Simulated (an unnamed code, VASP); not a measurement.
# SrMn2As2: VASP beside the unnamed code, part 2 of 3

One calculation is typed for both programs; each brings its own data sets and cutoff. How far apart do they land?

VASP 6.6.1 and the unnamed code.

So far: Starting point; VASP: single point, PBEsol.

### 3. The unnamed code: single point, PBEsol

Level of this step: the unnamed code beside VASP: Kohn-Sham DFT, plane waves, PBEsol (unnamed code).

The unnamed code runs on its default PAW (the set named soft_2) files.

The same cell, functional, mesh and smearing now go to the unnamed code, which takes its cutoff from its data sets.

Contents of input.yaml:

```yaml
crystal:
  lattice:
    - [4.0763099881, 0.0, 0.0]
    - [-2.0381549941, 3.5301880034, 0.0]
    - [0.0, 0.0, 7.351467]
  atoms:
    - { symbol: Sr, position: [0.0, 0.0, 0.0] }
    - { symbol: As, position: [0.3333333333, 0.6666666667, 0.282043] }
    - { symbol: As, position: [0.6666666667, 0.3333333333, 0.717957] }
    - { symbol: Mn, position: [0.3333333333, 0.6666666667, 0.612317], spin: 4.8 }
    - { symbol: Mn, position: [0.6666666667, 0.3333333333, 0.387683], spin: -4.8 }
hamiltonian:
  xc: pbesol
  pseudopotentials: { kind: paw }
magnetization:
  spin_polarized: true
kpoints:
  mp_grid: { grid: [8, 8, 4] }
scf:
  occupations: { method: methfessel_paxton, width: 0.15 }
  n_extra_bands: 11
output:
  forces: true
  stress: true
  eigenvalues: true
```

Launch:

```bash
> dft run input.yaml --threads 2 --pin off --max-ram 4608MiB --backend cpu --events-out ev --progress --plain --runs-dir out
```

Numbers of over 12 decimals in the logs are rounded to 6 here.

The log of the run:

```text
scf.n_extra_bands = 11 over 35 filled bands (N_el = 70.0): the run solves 46 bands
Engine: dft, aarch64-unknown-linux-gnu
Pseudopotentials: kind: paw
Pseudopotential: Sr, paw, valence charge 10, recommended cutoff 420 eV (normal), Sr.paw
Pseudopotential: As, paw, valence charge 15, recommended cutoff 420 eV (normal), As.paw
Pseudopotential: Mn, paw, valence charge 15, recommended cutoff 420 eV (normal), Mn.paw
Functional definition: PBEsol
  exchange = pbesol_x
  correlation = pbesol_c
Crystal: 5 atoms, lattice volume = 105.789 Å³
Basis set: ecut = 420 eV, 2053 PW (Γ), exchange–correlation on 60×60×100 points (8 copies of the dense FFT grid, shifted against one another)
Bands: 46, of which v1, the nominal top of the filled ones, is band 35 counted from 1 (34 counted from 0)
Symmetry: 6 space group operations
Space group: P3m1 (ITA 156), of the structure as read, at distance tolerance 4.7e-5 Å
Magnetic group: BNS 164.87 (UNI 1317), of the structure as read, at distance tolerance 4.7e-5 Å
k-points: 35 of 256 (time reversal used)
Non-local potential: Sr, projectors of the file, l = 0: 3, l = 1: 2, l = 2: 2
Non-local potential: As, projectors of the file, l = 0: 2, l = 1: 2, l = 2: 3, l = 3: 1
Non-local potential: Mn, projectors of the file, l = 0: 3, l = 1: 2, l = 2: 3, l = 3: 1
PAW form: soft (Blöchl's): semilocal exchange-correlation on the pseudo side does not see the compensation charge
PAW frozen core: Sr, regenerated for the run's functional, and the local potential with it (the file was generated under x = pbe(κ = 0.804, μ = 0.219515), c = pbe(β = 0.066725))
PAW frozen core: As, regenerated for the run's functional, and the local potential with it (the file was generated under x = pbe(κ = 0.804, μ = 0.219515), c = pbe(β = 0.066725))
PAW frozen core: Mn, regenerated for the run's functional, and the local potential with it (the file was generated under x = pbe(κ = 0.804, μ = 0.219515), c = pbe(β = 0.066725))
PAW one-centre angular grid: Sr, 110 points (default); XC on 64 Gauss nodes
PAW one-centre angular grid: As, 590 points (default); XC on 64 Gauss nodes
PAW one-centre angular grid: Mn, 590 points (default); XC on 64 Gauss nodes
Initial density: superposition of atomic densities (chi_scale 0.1, normalization cell, long waves kept (reshape's long-wave potential 0.12 eV rms))
Starting moments: Σ|m| = 9.6 μB on 2 of 5 sites
Starting magnetic order: antiferromagnet; an inversion exchanges its spin sublattices: spin-degenerate at every k-point
Initial wavefunctions: pseudopotential atomic-orbital guess
Functional: x = pbesol(κ = 0.804, μ = 0.123457), c = pbesol(β = 0.046)
SCF iter   1: F=—  HF=-20858.521160 eV  |F-HF|=—  |Δ(HF+E_count)|=         —  Δρ=4.36e-2 (↑4.36e-2 ↓4.36e-2)  dr2=4.60e0  dr2_m=1.45e0  M=-0.000 μB ∫|m|=7.961 μB  β_m=0.30  ethr=3.10e-3  ⟨swp⟩=7.8  Hψ=14624  notcnv=0
Mixer restart at iter 1: flushing history
preconditioner: auto → Kerker (q_TF=auto, 2.547 Å⁻¹)  [metal: Δε(μ)=0.042 eV  Ē_g=9.448 eV  σ=0.150 eV  W_gap=0.16  n_scr=34 (ndim 8)  ℏωp=20.4 eV  f_vac=0.000  D(μ)=2.39/eV (n_scr^D=22)]
spin=Collinear: Kerker preconditioning applied to the charge; magnetization (m = ρ↑ − ρ↓) channel mixes plain (no charge-response kernel on spin).
SCF iter   2: F=—  HF=-20858.344128 eV  |F-HF|=—  |Δ(HF+E_count)|=   1.77e-1  Δρ=3.34e-2 (↑3.34e-2 ↓3.34e-2)  dr2=2.80e0  dr2_m=8.58e-1  M=0.000 μB ∫|m|=7.894 μB  β_m=0.65  ethr=3.10e-3  ⟨swp⟩=2.1  Hψ=4208  notcnv=0  defer=308
SCF iter   3: F=—  HF=-20858.296536 eV  |F-HF|=—  |Δ(HF+E_count)|=   4.76e-2  Δρ=5.85e-3 (↑5.85e-3 ↓5.85e-3)  dr2=1.82e-1  dr2_m=8.50e-3  M=0.000 μB ∫|m|=7.592 μB  β_m=0.65  ethr=3.10e-3  ⟨swp⟩=2.9  Hψ=4954  notcnv=0  defer=308
SCF iter   4: F=—  HF=-20858.277041 eV  |F-HF|=—  |Δ(HF+E_count)|=   1.95e-2  Δρ=3.79e-3 (↑3.78e-3 ↓3.79e-3)  dr2=4.88e-2  dr2_m=4.71e-3  M=0.000 μB ∫|m|=7.543 μB  β_m=0.82  ethr=2.60e-4  ⟨swp⟩=2.2  Hψ=6074  notcnv=0  defer=322
SCF iter   5: F=—  HF=-20858.267329 eV  |F-HF|=—  |Δ(HF+E_count)|=   9.71e-3  Δρ=2.56e-3 (↑2.53e-3 ↓2.56e-3)  dr2=1.23e-2  dr2_m=4.22e-3  M=-0.000 μB ∫|m|=7.569 μB  β_m=0.72  ethr=6.97e-5  ⟨swp⟩=2.0  Hψ=5976  notcnv=0  defer=322
SCF iter   6: F=—  HF=-20858.263273 eV  |F-HF|=—  |Δ(HF+E_count)|=   4.06e-3  Δρ=1.13e-3 (↑1.13e-3 ↓1.13e-3)  dr2=7.18e-3  dr2_m=1.08e-4  M=0.000 μB ∫|m|=7.567 μB  β_m=0.86  ethr=1.76e-5  ⟨swp⟩=2.0  Hψ=5741  notcnv=0  defer=321
SCF iter   7: F=—  HF=-20858.264334 eV  |F-HF|=—  |Δ(HF+E_count)|=   1.06e-3  Δρ=4.76e-4 (↑4.71e-4 ↓4.76e-4)  dr2=2.01e-3  dr2_m=8.88e-5  M=-0.000 μB ∫|m|=7.584 μB  β_m=0.93  ethr=1.03e-5  ⟨swp⟩=2.0  Hψ=3801  notcnv=0  defer=318
SCF iter   8: F=—  HF=-20858.264060 eV  |F-HF|=—  |Δ(HF+E_count)|=   2.73e-4  Δρ=1.59e-4 (↑1.59e-4 ↓1.52e-4)  dr2=1.99e-4  dr2_m=6.83e-7  M=0.000 μB ∫|m|=7.584 μB  β_m=0.96  ethr=2.86e-6  ⟨swp⟩=2.1  Hψ=4041  notcnv=0  defer=316
SCF iter   9: F=—  HF=-20858.264049 eV  |F-HF|=—  |Δ(HF+E_count)|=   1.18e-5  Δρ=5.54e-5 (↑5.54e-5 ↓4.31e-5)  dr2=2.35e-5  dr2_m=1.81e-7  M=-0.000 μB ∫|m|=7.581 μB  β_m=0.98  ethr=2.84e-7  ⟨swp⟩=2.0  Hψ=3981  notcnv=0  defer=316
SCF iter  10: F=—  HF=-20858.249869 eV  |F-HF|=—  |Δ(HF+E_count)|=         —  Δρ=3.76e-4 (↑3.76e-4 ↓2.26e-4)  dr2=1.15e-4  dr2_m=7.24e-5  M=-0.001 μB ∫|m|=7.590 μB  β_m=0.98  ethr=3.35e-8  ⟨swp⟩=2.0  Hψ=4662  notcnv=0  defer=316
Mixer restart at iter 10: flushing history
iteration 10: the input's own smearing fills from here on; a Gaussian of 0.15 eV has filled iterations ahead of it
SCF iter  11: F=—  HF=-20858.250013 eV  |F-HF|=—  |Δ(HF+E_count)|=   1.44e-4  S|Δr|=    0.00e0  Δρ=6.87e-4 (↑5.60e-4 ↓6.87e-4)  dr2=1.94e-3  dr2_m=2.43e-5  M=0.007 μB ∫|m|=7.592 μB  β_m=0.43  ethr=3.35e-8  ⟨swp⟩=2.5  Hψ=5565  notcnv=0  defer=316  recentre
SCF iter  12: F=—  HF=-20858.249914 eV  |F-HF|=—  |Δ(HF+E_count)|=   9.86e-5  S|Δr|=    0.00e0  Δρ=4.87e-4 (↑4.87e-4 ↓2.24e-4)  dr2=5.99e-4  dr2_m=3.22e-5  M=-0.004 μB ∫|m|=7.592 μB  β_m=0.29  ethr=3.35e-8  ⟨swp⟩=2.7  Hψ=5638  notcnv=0  defer=316
SCF iter  13: F=—  HF=-20858.249887 eV  |F-HF|=—  |Δ(HF+E_count)|=   2.71e-5  S|Δr|=    0.00e0  Δρ=1.19e-4 (↑8.78e-5 ↓1.19e-4)  dr2=1.86e-5  dr2_m=8.19e-6  M=0.000 μB ∫|m|=7.593 μB  β_m=0.36  ethr=3.35e-8  ⟨swp⟩=2.0  Hψ=5294  notcnv=0  defer=316
SCF iter  14: F=—  HF=-20858.249888 eV  |F-HF|=—  |Δ(HF+E_count)|=   1.11e-6  S|Δr|=    0.00e0  Δρ=2.59e-5 (↑2.59e-5 ↓2.24e-5)  dr2=1.38e-6  dr2_m=3.92e-7  M=-0.000 μB ∫|m|=7.594 μB  β_m=0.68  ethr=2.66e-8  ⟨swp⟩=2.0  Hψ=3576  notcnv=0  defer=316
SCF iter  15: F=—  HF=-20858.249888 eV  |F-HF|=—  |Δ(HF+E_count)|=   2.63e-8  S|Δr|=    0.00e0  Δρ=5.09e-6 (↑5.09e-6 ↓4.57e-6)  dr2=3.41e-7  dr2_m=3.73e-9  M=0.000 μB ∫|m|=7.595 μB  β_m=0.84  ethr=1.97e-9  ⟨swp⟩=2.0  Hψ=3669  notcnv=0  defer=316
SCF iter  16: F=—  HF=-20858.249888 eV  |F-HF|=—  |Δ(HF+E_count)|=   2.45e-8  S|Δr|=    0.00e0  Δρ=3.43e-6 (↑3.43e-6 ↓3.27e-6)  dr2=1.38e-7  dr2_m=9.76e-10  M=0.000 μB ∫|m|=7.595 μB  β_m=0.92  ethr=4.88e-10  ⟨swp⟩=1.0  Hψ=2898  notcnv=0  defer=316
SCF iter  17: F=-20858.249888 eV  HF=-20858.249888 eV  |F-HF|=9.08e-9  |Δ(HF+E_count)|=   1.13e-8  S|Δr|=    0.00e0  Δρ=1.28e-6 (↑1.28e-6 ↓1.24e-6)  dr2=5.57e-9  dr2_m=9.17e-10  M=0.000 μB ∫|m|=7.595 μB  ethr=1.43e-10  ⟨swp⟩=11.4  Hψ=13176  notcnv=0
SCF 1 converged in 17 iterations: F = -20858.249888 eV  dr2 = 5.57e-9
  greatest PAW one-centre occupation: 1.002 electrons in one spin orbital (limit 2), on the Mn atom at site 3 (counted from 0), in its partial waves of l = 1
this state was not tested for a lower state beside it, because cold or Methfessel-Paxton smearing, or corrected tetrahedra, fill the levels in a way that the test cannot read (fill_not_monotonic; see scf.lower_state_search)
SCF converged after 17 iterations
Magnetization: 0.0000 μB (35.0000 up, 35.0000 down)
Absolute magnetization: 7.5982 μB (∫|ρ↑−ρ↓|, with the PAW one-centre terms)
Spin contamination: 3.6356 ħ² per cell (⟨S²⟩ above its minimum at these occupations)
Per-site moments (μB) at R_I (Å): [(2.409050982576753e-8, 1.293822), (0.013691, 1.001549), (-0.013691, 1.001549), (3.287598, 1.001549), (-3.287598, 1.001549)]
Free energy (F): -20858.249888 eV
Harris-Foulkes:  -20858.249888 eV  (|F-HF|=9.08e-9)
Internal energy: -20858.248303 eV  (E = F + TS)
E sigma→0 (E₀):  -20858.249492 eV
Entropy (-TS):   -0.001585 eV (-0.317 meV/atom)
Fermi energy:    11.031699 eV
--- Per-component energies (eV) ---
  E_band       = -1105.976708
  E_kinetic    = 1061.335573
  E_local      = -10021.570469  (includes V_loc(G=0)·N_el)
  E_nonlocal   = -636.462452
  E_hartree    = 4643.354524
  E_xc         = -554.357341
  E_vxc        = -609.725686  (∫ρ·V_xc dr)
  E_paw        = -8778.782769  (= ΣΔE_a)
  E_vpaw       = -186.268169  (= ΣTr[D̂ρ^β])
  E_aug_tail   = -0.000003  (compensation charges beyond the density's cutoff)
  E_ewald      = -6574.171872
  E_core_change = 2.406505  (= ΣΔE_core)
  E_smearing   = -0.001585  (= −TS)
  E_closure    = 0.000000  (closes the sum)
  Σ components = -20858.249888   (vs F -20858.249888, Δ=0.00e0)
--- Forces (eV/Å), atoms counted from 1 ---
  atom   1  Sr     0.00000000    -0.00000000     0.00000232
  atom   2  As    -0.00000000    -0.00000000     0.00757083
  atom   3  As     0.00000000     0.00000000    -0.00757082
  atom   4  Mn    -0.00000000    -0.00000000    -0.34977335
  atom   5  Mn    -0.00000000     0.00000000     0.34977221
  max |Σ_I F_I| component: 1.19e-6 eV/Å
--- Stress (GPa, compression-positive) ---
        0.980622      -0.000000      -0.000000
       -0.000000       0.980622       0.000000
       -0.000000       0.000000      -3.338397
  P = ⅓ Tr σ = -0.4591 GPa (-4.591 kbar)
--- Band table (eV; the first three rows and the last of 70) ---
  k-point 0 ↑: bands = [... 31 lower, 9.1589, 10.3746, 11.2901, 11.2901, 12.1437, 12.1437, 12.1836, 13.1049, ... 7 higher]
  k-point 1 ↑: bands = [... 31 lower, 9.2012, 10.0673, 11.2234, 11.2234, 11.9892, 12.1606, 12.1606, 13.5897, ... 7 higher]
  k-point 2 ↑: bands = [... 31 lower, 9.2453, 9.7980, 11.1539, 11.1539, 11.9215, 12.1881, 12.1881, 13.3978, ... 7 higher]
  k-point 34 ↓: bands = [... 31 lower, 8.8558, 9.0762, 9.3848, 9.6461, 11.3130, 11.6158, 11.8501, 12.4276, ... 7 higher]
```

Run time: 49 s. Hardware: 2 threads of Arm Neoverse N1, shared host; peak memory 0.54 GiB; 96 s of CPU time.

The run ends at a pressure of -0.46 GPa, with forces up to 0.35 eV/Å.

### 4. Side by side

Known differences besides the PAW data sets themselves: the data sets hold 70 valence electrons in the unnamed code (default PAW (the set named soft_2) files) and 46 in VASP; the cutoff is 420 eV in the unnamed code and 400 eV in VASP; the unnamed code makes its cores anew for this functional, VASP keeps those of its PBE data sets; site moments are counted in spheres of each program's own size. Total energies have different zeros and are not compared.

The two programs side by side:

```csv
quantity,unnamed code,VASP,difference
pressure (GPa),-0.46,-0.54,+0.08
moment on Mn4 (μB),3.29,3.42,-0.13
moment on Mn5 (μB),-3.29,-3.42,+0.13
```

Forces (eV/Å; atoms numbered as in POSCAR):

```csv
atom,"unnamed code x, y, z","VASP x, y, z"
Sr1,"0.000, 0.000, 0.000","0.000, 0.000, 0.000"
As2,"0.000, 0.000, 0.008","0.000, 0.000, 0.002"
As3,"0.000, 0.000, -0.008","0.000, 0.000, -0.002"
Mn4,"0.000, 0.000, -0.350","0.000, 0.000, -0.341"
Mn5,"0.000, 0.000, 0.350","0.000, 0.000, 0.341"
```

The forces differ by 3.9 meV/Å r.m.s., which is 3.1 % of the r.m.s. force of 0.12 eV/Å (both taken over all components). The unnamed code's pressure holds a Pulay correction of 0.02 GPa; VASP's holds none.

### 5. The unnamed code: single point, LDA

With cell and atoms fixed, the geometry can't cause a difference; cores, projectors, grids and the points listed under the comparison can.

input.yaml: that of step 3 with these lines changed.

```diff
@@ -12,3 +12,3 @@
 hamiltonian:
-  xc: pbesol
+  xc: lda
   pseudopotentials: { kind: paw }
```

The log of the run:

```text
[...]
Crystal: 5 atoms, lattice volume = 105.789 Å³
Basis set: ecut = 420 eV, 2053 PW (Γ)
Bands: 46, of which v1, the nominal top of the filled ones, is band 35 counted from 1 (34 counted from 0)
Symmetry: 6 space group operations
[...]
k-points: 35 of 256 (time reversal used)
[...]
k-point 1 ↑: bands = [... 31 lower, 9.0576, 9.9371, 10.9780, 10.9780, 11.7333, 11.9239, 11.9239, 13.3004, ... 7 higher]
  k-point 2 ↑: bands = [... 31 lower, 9.1016, 9.7004, 10.9152, 10.9152, 11.6500, 11.9499, 11.9499, 13.1049, ... 7 higher]
  k-point 34 ↓: bands = [... 31 lower, 8.7543, 8.9988, 9.2929, 9.5319, 10.9784, 11.3309, 11.5577, 12.0852, ... 7 higher]
[key lines of the parts left out:]
SCF converged after 17 iterations
Magnetization: -0.0000 μB (35.0000 up, 35.0000 down)
Free energy (F): -20676.263483 eV
Fermi energy:    10.777952 eV
P = ⅓ Tr σ = -4.2362 GPa (-42.362 kbar)
```

It took 50 s on 2 threads; peak memory 0.53 GiB; 99 s of CPU time.

The run ends at a pressure of -4.24 GPa, with forces up to 0.48 eV/Å.

### 6. VASP: single point, LDA

The same cell, functional (in two slightly different forms), mesh and smearing now go to VASP, with its own data sets and cutoff.

Contents of INCAR:

```
SYSTEM = SrMn2As2
PREC = Accurate
ENCUT = 400
EDIFF = 1E-07
NELM = 200
ISMEAR = 1
SIGMA = 0.15
LREAL = .FALSE.
ALGO = Normal
GGA = CA
NBANDS = 31
ISPIN = 2
MAGMOM = 0 0 0 4.8 -4.8
LASPH = .TRUE.
LMAXMIX = 4
LORBIT = 11
LWAVE = .FALSE.
LCHARG = .FALSE.
KPAR = 8
```

Contents of POSCAR:

```
SrMn2As2
1.0
    4.0763099881      0.0000000000      0.0000000000
   -2.0381549941      3.5301880034      0.0000000000
    0.0000000000      0.0000000000      7.3514670000
Sr As Mn
1 2 2
Direct
    0.0000000000      0.0000000000      0.0000000000
    0.3333333333      0.6666666667      0.2820430000
    0.6666666667      0.3333333333      0.7179570000
    0.3333333333      0.6666666667      0.6123170000
    0.6666666667      0.3333333333      0.3876830000
```

Contents of KPOINTS:

```
Automatic mesh
0
Gamma
8 8 4
0 0 0
```

PAW data sets: Sr_sv, As and Mn_pv (LDA family, release 64).

Launch:

```bash
> mpirun -np 8 vasp_std
```

The log of the run:

```text
[banner, memory and clock lines left out]
running    8 mpi-ranks, on    1 nodes
[...]
[... a notice as in an earlier step ...]

 LDA part: xc-table for (Slater(with rela. corr.)+CA(PZ))
 , standard interpolation
 POSCAR, INCAR and KPOINTS ok, starting setup
[...]
entering main loop
       N       E                     dE             d eps       ncg     rms          rms(c)
DAV:   1     0.390381696660E+03    0.39038E+03   -0.21517E+04  4788   0.127E+03
DAV:   2    -0.100443235902E+02   -0.40043E+03   -0.38326E+03  4547   0.376E+02
DAV:   3    -0.367210155846E+02   -0.26677E+02   -0.25944E+02  5401   0.101E+02
DAV:   4    -0.377425756470E+02   -0.10216E+01   -0.10167E+01  6958   0.168E+01
[...]
DAV:  16    -0.347818845412E+02   -0.13053E-05   -0.10894E-05  5148   0.230E-02    0.985E-03
DAV:  17    -0.347818848212E+02   -0.27999E-06   -0.29555E-06  6889   0.129E-02    0.352E-03
DAV:  18    -0.347818848711E+02   -0.49874E-07   -0.49517E-07  4536   0.354E-03
   1 F= -.34781885E+02 E0= -.34782323E+02  d E =0.131464E-02  mag=     0.0000
```

From OUTCAR (step 6):

```text
  Total       -2.3366891     -2.3366891     -5.2801060      0.0000000      0.0000000     -0.0000000
  in kB      -35.3893403    -35.3893403    -79.9676209      0.0000000      0.0000000     -0.0000000
  external PRESSURE =     -50.2487672 kB  Pullay stress =       0.0000000 kB

 POSITION                                       TOTAL-FORCE (eV/Angst)
 -----------------------------------------------------------------------------------
      0.00000      0.00000      0.00000         0.000000      0.000000      0.000000
     -0.00000      2.35346      2.07343        -0.000000     -0.000000      0.452324
      2.03815      1.17673      5.27804         0.000000      0.000000     -0.452324
     -0.00000      2.35346      4.50143        -0.000000     -0.000000     -0.522898
      2.03815      1.17673      2.85004        -0.000000      0.000000      0.522898
 -----------------------------------------------------------------------------------
    total drift:                               -0.000000      0.000000      0.000000

  FREE ENERGIE OF THE ION-ELECTRON SYSTEM (eV)
  ---------------------------------------------------
  free  energy   TOTEN  =       -34.7818848711 eV

  energy  without entropy=      -34.7831995070  energy(sigma->0) =      -34.78232308

 magnetization (x)
# of ion       s       p       d       tot
------------------------------------------
    1        0.000   0.000   0.000   0.000
    2       -0.001   0.022  -0.009   0.013
    3        0.001  -0.022   0.009  -0.013
    4        0.032   0.043   3.088   3.163
    5       -0.032  -0.043  -3.088  -3.163
--------------------------------------------------
tot          0.000   0.000   0.000   0.000

[... 2 parts as in an earlier step ...]

[... 1 further part left out ...]
[key lines of the parts left out:]
E-fermi :   4.9657
```

The run ends at a pressure of -5.02 GPa, with forces up to 0.52 eV/Å.

### 7. Comparison

What differs besides the data sets and the points named for the pairs above, as far as they apply: the two LDA forms differ slightly; the unnamed code makes its cores anew for this functional, VASP keeps those of its LDA data sets. Total energies have different zeros and are not compared.

The two programs side by side:

```csv
quantity,unnamed code,VASP,difference
pressure (GPa),-4.24,-5.02,+0.79
moment on Mn4 (μB),3.14,3.16,-0.02
moment on Mn5 (μB),-3.14,-3.16,+0.02
```

Forces (eV/Å; atoms numbered as in POSCAR):

```csv
atom,"unnamed code x, y, z","VASP x, y, z"
Sr1,"0.000, 0.000, 0.000","0.000, 0.000, 0.000"
As2,"0.000, 0.000, 0.346","0.000, 0.000, 0.452"
As3,"0.000, 0.000, -0.346","0.000, 0.000, -0.452"
Mn4,"0.000, 0.000, -0.480","0.000, 0.000, -0.523"
Mn5,"0.000, 0.000, 0.480","0.000, 0.000, 0.523"
```

The forces differ by 42 meV/Å r.m.s., which is 16.6 % of the r.m.s. force of 0.25 eV/Å (both taken over all components).

### 8. Further runs

The difference is large enough to ask for its cause, so further runs change the set-up of one program at a time, as the table lists.

```csv
run,r.m.s. force difference (% of the r.m.s. force)
as above,17
"cores kept as stored, as VASP does, whose cores stay as stored",17
The unnamed code's larger PAW set (cutoff 780 eV),17
```

Wall times of the further runs, in the table's order: the unnamed code 50 s and the unnamed code 2 min, on 2 threads of Arm Neoverse N1, shared host.

(Part 2 of 3 ends here.)

[Lines on the potential files, build, host, timing and source positions are cut from VASP's logs without a mark.]

[Logs are printed without paths, hosts, clocks, repeated set-up lines and the standing remarks that a program may print on its own settings, such as how far it seeks lower states.]

[Hosts, paths, dates, database ids (printed as entryN), source tags and the programs' standing remarks are cut or masked in the printed files.]
